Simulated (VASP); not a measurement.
# Li3Cu (I4/mmm) in VASP: further runs

Runs on Li3Cu. Level: PBEsol. Tasks: single point.

Everything below comes from runs of VASP 6.6.1. Logs are shortened: lines on timing, memory, paths and dates and some standing lists are left out, and cuts for length are marked.

### Step 1. Starting point

It takes space group I4/mmm (No. 139, tetragonal). Conventional cell: a = 4.047 Å, b = 4.047 Å, c = 7.184 Å, α = 90.00°, β = 90.00°, γ = 90.00°. Li (site symmetry -4m2) is surrounded by 8 Li at 2.71 to 2.86 Å and 4 Cu at 2.71 Å. Around Li (site symmetry 4/mmm) lie 8 Li at 2.71 Å and 4 Cu at 2.86 Å. Cu (site symmetry 4/mmm) is surrounded by 12 Li at 2.71 to 2.86 Å.

The cell comes from a database or a generator and needn't be the stable form of this composition.

### Step 2. Single point, PBEsol

The input, INCAR:

```
  PREC = Accurate
  ENCUT = 520
  EDIFF = 1E-6
  ISMEAR = 1
  SIGMA = 0.1
  LREAL = F
  LASPH = T
  NELM = 100
  ALGO = Normal
  ISIF = 2
  LWAVE = F
  LCHARG = F
  GGA = PS
  NBANDS = 18
```

The input, KPOINTS:

```
regular mesh
0
Gamma
  5 5 5
```

The input, POSCAR:

```
Li3Cu
1.0
    4.5926070000      0.0000000000      0.0000000000
    1.0268251435      4.4763455163      0.0000000000
   -2.8097164603     -2.2381730677      2.8614880374
Li Cu
3 1
Direct
    0.7500000000      0.2500000000      0.5000000000
    0.2500000000      0.7500000000      0.5000000000
    0.5000000000      0.5000000000      0.0000000000
    0.0000000000      0.0000000000      0.0000000000
```

Potentials or basis: VASP PAW PBE potentials, release 64 (Li_sv, Cu).

On the command line:

```sh
$ cat potpaw_PBE.64/Li_sv/POTCAR potpaw_PBE.64/Cu/POTCAR > POTCAR
$ mpirun -np 1 vasp_std > vasp.out
```

OUTCAR:

```text
PREC = Accurate
   ENCUT = 520
   EDIFF = 1E-6
   ISMEAR = 1
   LREAL = F
   LASPH = T
   NELM = 100
   ISIF = 2
   GGA = PS

 ion  position               nearest neighbor table
   1  0.750  0.250  0.500-
   2  0.250  0.750  0.500-
   3  0.500  0.500  0.000-
   4  0.000  0.000  0.000-

  LATTYP: Found a body centered tetragonal cell.
 ALAT       =     4.0467556320
 C/A-ratio  =     1.7753495541

  Lattice vectors:

 A1 = (   4.5926070000,   0.0000000000,   0.0000000000)
 A2 = (   1.0268251435,   4.4763455163,   0.0000000000)
 A3 = (  -2.8097164603,  -2.2381730677,   2.8614880374)

Analysis of symmetry for initial positions (statically):
=====================================================================
 Subroutine PRICEL returns:
 Original cell was already a primitive cell.

 Routine SETGRP: Setting up the symmetry group for a
 body centered tetragonal supercell.

 Subroutine GETGRP returns: Found 16 space group operations
 (whereof 16 operations were pure point group operations)
 out of a pool of 16 trial point group operations.

The static configuration has the point symmetry D_4h.

Analysis of symmetry for dynamics (positions and initial velocities):
=====================================================================
 Subroutine PRICEL returns:
 Original cell was already a primitive cell.

 Routine SETGRP: Setting up the symmetry group for a
 body centered tetragonal supercell.

 Subroutine GETGRP returns: Found 16 space group operations
 (whereof 16 operations were pure point group operations)
 out of a pool of 16 trial point group operations.

The dynamic configuration has the point symmetry D_4h.

 Subroutine INISYM returns: Found 16 space group operations
 (whereof 16 operations are pure point group operations),
 and found     1 'primitive' translations

----------------------------------------------------------------------------------------

                                     Primitive cell

[... 80 lines left out ...]
   ICHARG =      2    charge: 1-file 2-atom 10-const
   ISPIN  =      1    spin polarized calculation?
   LNONCOLLINEAR =      F non collinear calculations
   LSORBIT =      F    spin-orbit coupling
   LASPH  =      T    aspherical Exc in radial PAW
   ENCUT  =  520.0 eV  38.22 Ry    6.18 a.u.   8.54  8.54  8.54*2*pi/ulx,y,z
   NELM   =    100;   NELMIN=  2; NELMDL= -5     # of ELM steps
   EDIFF  = 0.1E-05   stopping-criterion for ELM
   LREAL  =      F    real-space projection
   EDIFFG = 0.1E-04   stopping-criterion for IOM
   NSW    =      0    number of steps for IOM
   IBRION =     -1    ionic relax: 0-MD 1-quasi-New 2-CG
   NFREE  =      0    steps in history (QN), initial steepest desc. (CG)
   ISIF   =      2    stress and relaxation
   ISYM   =      2    0-nonsym 1-usesym 2-fastsym
   POTIM  = 0.5000    time-step for ionic-motion
   TEBEG  =    0.0;   TEEND  =   0.0 temperature during run
   PSTRESS=    0.0 pullay stress
   NELECT =      20.0000    total number of electrons
   NUPDOWN=      -1.0000    fix difference up-down
   EMIN   =  10.00;   EMAX   =-10.00  energy-range for DOS
   EFERMI =   0.00;   METHOD = LEGACY
   ISMEAR =     1;   SIGMA  =   0.10  broadening in eV -4-tet -1-fermi 0-gaus
   EFERMI_NEDOS =   21; number of points for ismear=-14 and -15
   IALGO  =     38    algorithm
   IMIX   =      4    mixing-type and parameters
     AMIX     =   0.40;   BMIX     =  1.00
     AMIX_MAG =   1.60;   BMIX_MAG =  1.00
  volume/ion in A,a.u.               =      14.71        99.25
  Fermi-wavevector in a.u.,A,eV,Ry     =   1.142597  2.159196 17.762797  1.305529
  Thomas-Fermi vector in A             =   2.279295
   LORBIT       =      0    0 simple, 1 ext, 2 COOP (PROOUT), +10 PAW based schemes
   GGA     = PS    functional components
   LHFCALC =     F    Hartree Fock is set to
   AEXX    =    0.0000 exact exchange contribution
   IVDW    =     0    specifies the selected vdW correction
   LEPSILON=     F    determine dielectric tensor
   LRPA    =     F    only Hartree local field effects (RPA)
 non-spin polarized calculation
 Methfessel and Paxton  Order N= 1 SIGMA  =   0.10
  energy-cutoff  :      520.00
  volume of cell :       58.83
 maximum number of plane-waves:      1621
 NGX is ok and might be reduce to    36
   NGX = 17   NGY = 17   NGZ = 17

 number of electron      20.0000010 magnetization

 Free energy of the ion-electron system (eV)
  ---------------------------------------------------
  ext. energy  EPLUGINS =         0.00000000
  ---------------------------------------------------
  free energy    TOTEN  =       -10.01684406 eV

  energy without entropy =      -10.01574134  energy(sigma->0) =      -10.01647649

 E-fermi :   2.3992     XC(G=0):  -8.8057

 val. band max:        2.3702345627   @ k =  -0.2000   0.2000   0.2000
 cond. band min:       2.4100046991   @ k =  -0.4000   0.4000   0.4000
 fundamental gap:      0.0397701365
 Fermi energy:         2.3992301579

 k-point     1 :       0.0000    0.0000    0.0000
  band No.  band energies     occupation
      1     -43.0401      2.00000
      2     -42.7565      2.00000
      3     -42.7313      2.00000
      4      -2.7214      2.00000
      5      -0.2342      2.00000
      6      -0.1652      2.00000
[... 355 lines left out ...]
      5      -0.2018      2.00000
      6      -0.0910      2.00000
[... 10 lines left out ...]
     17      13.5014      0.00000
     18      13.7431      0.00000

------------------------ aborting loop because EDIFF is reached ----------------------------------------

  FORCE on cell =-STRESS in cart. coord.  units (eV):
  Direction    XX          YY          ZZ          XY          YZ          ZX
  --------------------------------------------------------------------------------------
  -------------------------------------------------------------------------------------
  Total        0.0283695      0.0064418     -0.0316315      0.0477958      0.0000000      0.0000000
  in kB        0.7726581      0.1754459     -0.8615018      1.3017447      0.0000001      0.0000001
  external PRESSURE =       0.0288674 kB  Pullay stress =       0.0000000 kB

 VOLUME and BASIS-vectors are now :
 -----------------------------------------------------------------------------
  energy-cutoff  :      520.00
  volume of cell :       58.83
      direct lattice vectors                 reciprocal lattice vectors
     4.592607000  0.000000000  0.000000000     0.217741252 -0.049947483  0.174734286
     1.026825143  4.476345516  0.000000000     0.000000000  0.223396518  0.174734286
    -2.809716460 -2.238173068  2.861488037     0.000000000  0.000000000  0.349468524

 POSITION                                       TOTAL-FORCE (eV/Angst)
 -----------------------------------------------------------------------------------
      2.29630     -0.00000      1.43074        -0.000000      0.000000     -0.000000
      0.51341      2.23817      1.43074         0.000000      0.000000      0.000000
      2.80972      2.23817      0.00000         0.000000     -0.000000      0.000000
      0.00000      0.00000      0.00000         0.000000     -0.000000      0.000000
 -----------------------------------------------------------------------------------
    total drift:                                0.000000      0.000000      0.000000

  FREE ENERGIE OF THE ION-ELECTRON SYSTEM (eV)
  ---------------------------------------------------
  free  energy   TOTEN  =       -10.0168440577 eV

  energy  without entropy=      -10.0157413447  energy(sigma->0) =      -10.01647649
```

OSZICAR:

```text
N       E                     dE             d eps       ncg     rms          rms(c)
DAV:   1     0.103672398079E+03    0.10367E+03   -0.89760E+03   648   0.128E+03
DAV:   2     0.288603330308E+01   -0.10079E+03   -0.94647E+02   662   0.281E+02
DAV:   3    -0.114764973428E+02   -0.14363E+02   -0.14053E+02  1192   0.684E+01
DAV:   4    -0.119923309371E+02   -0.51583E+00   -0.51316E+00   904   0.177E+01
[... 11 lines left out ...]
DAV:  16    -0.100168628451E+02    0.12517E-04   -0.49402E-06  1120   0.220E-02    0.466E-02
DAV:  17    -0.100168578230E+02    0.50221E-05   -0.12151E-06   632   0.119E-02    0.343E-02
DAV:  18    -0.100168451688E+02    0.12654E-04   -0.11071E-05  1186   0.478E-02    0.268E-03
DAV:  19    -0.100168441330E+02    0.10358E-05   -0.88302E-07   604   0.660E-03    0.118E-03
DAV:  20    -0.100168440577E+02    0.75294E-07   -0.98239E-08   378   0.426E-03
   1 F= -.10016844E+02 E0= -.10016476E+02  d E =-.110271E-02
```

stdout:

```text
POSCAR found type information on POSCAR LiCu
 POSCAR found :  2 types and       4 ions
 scaLAPACK will be used
 -----------------------------------------------------------------------------
|                                                                             |
|                                                                             |
|     You enforced a specific xc type in the INCAR file but a different       |
|     I HOPE YOU KNOW WHAT YOU ARE DOING!                                     |
|                                                                             |
 -----------------------------------------------------------------------------

 LDA part: xc-table for (Slater+PW92), standard interpolation
 POSCAR, INCAR and KPOINTS ok, starting setup
 FFT: planning ... GRIDC
 FFT: planning ... GRID_SOFT
 FFT: planning ... GRID
 WAVECAR not read
 entering main loop
```

It took 76 s on 1 thread of AMD EPYC 7R43 (Zen 3), shared host; peak memory 0.16 GiB.

What came out:

| Quantity | Value |
| --- | --- |
| Free energy | -10.0168 eV |
| Band gap on the k mesh | none (metal or under the smearing width) |

Caveat: the k mesh is coarse (spacing up to 0.44 Å⁻¹), so the values aren't converged; the cutoff is under 1.25 times the usual one of these potentials, so pressure, stress and relaxed cells hold a basis-set (Pulay) error; the PAW data sets were made with another functional, which shifts forces and pressure a little.

### Step 3. Single point, PBEsol

The input, INCAR:

```
PREC = Accurate
ENCUT = 520
EDIFF = 1E-6
ISMEAR = 1
SIGMA = 0.1
LREAL = False
LASPH = True
NELM = 60
ALGO = Normal
ISIF = 2
LWAVE = False
LCHARG = False
GGA = PS
NBANDS = 18
```

The input, KPOINTS:

```
Automatic mesh
0
Gamma
  6 6 6
```

POSCAR is that of step 2.

Potentials or basis: VASP PAW PBE potentials, release 64 (Li_sv, Cu).

On the command line:

```sh
$ cat potpaw_PBE.64/Li_sv/POTCAR potpaw_PBE.64/Cu/POTCAR > POTCAR
$ mpirun -np 1 vasp_std > vasp.out
```

It took 99 s on 1 thread of AMD EPYC 7R43 (Zen 3), shared host; peak memory 0.17 GiB.

The run converged. Its results:

| Item | Value |
| --- | --- |
| Free energy | -10.0230 eV |
| Band gap on the k mesh | none (metal or under the smearing width) |

Levels at points of the mesh, in eV from the Fermi level:
| k point | band 6 | band 7 | band 8 | band 9 | band 10 | band 11 | band 12 | band 13 | band 14 | band 15 |
| --- | --- | --- | --- | --- | --- | --- | --- | --- | --- | --- |
| (0.00, 0.00, 0.00) | -2.60 | -2.60 | -2.52 | -2.42 | 3.27 | 4.08 | 4.08 | 4.78 | 4.78 | 4.87 |
| (0.50, 0.00, 0.00) | -2.58 | -2.45 | -2.42 | -2.23 | -1.91 | 2.05 | 2.65 | 4.21 | 4.83 | 7.50 |
| (0.50, 0.50, 0.00) | -2.49 | -2.43 | -2.33 | -1.69 | -0.84 | -0.18 | -0.10 | 3.11 | 5.05 | 7.97 |
| (0.50, 0.50, 0.50) | -2.42 | -2.42 | -2.40 | -2.29 | -1.92 | 1.18 | 1.18 | 4.79 | 6.44 | 10.98 |

Caveat: the k mesh is coarse (spacing up to 0.37 Å⁻¹), so the values aren't converged; the cutoff is under 1.25 times the usual one of these potentials, so pressure, stress and relaxed cells hold a basis-set (Pulay) error; the PAW data sets were made with another functional, which shifts forces and pressure a little.

[end of part 1 of 2]
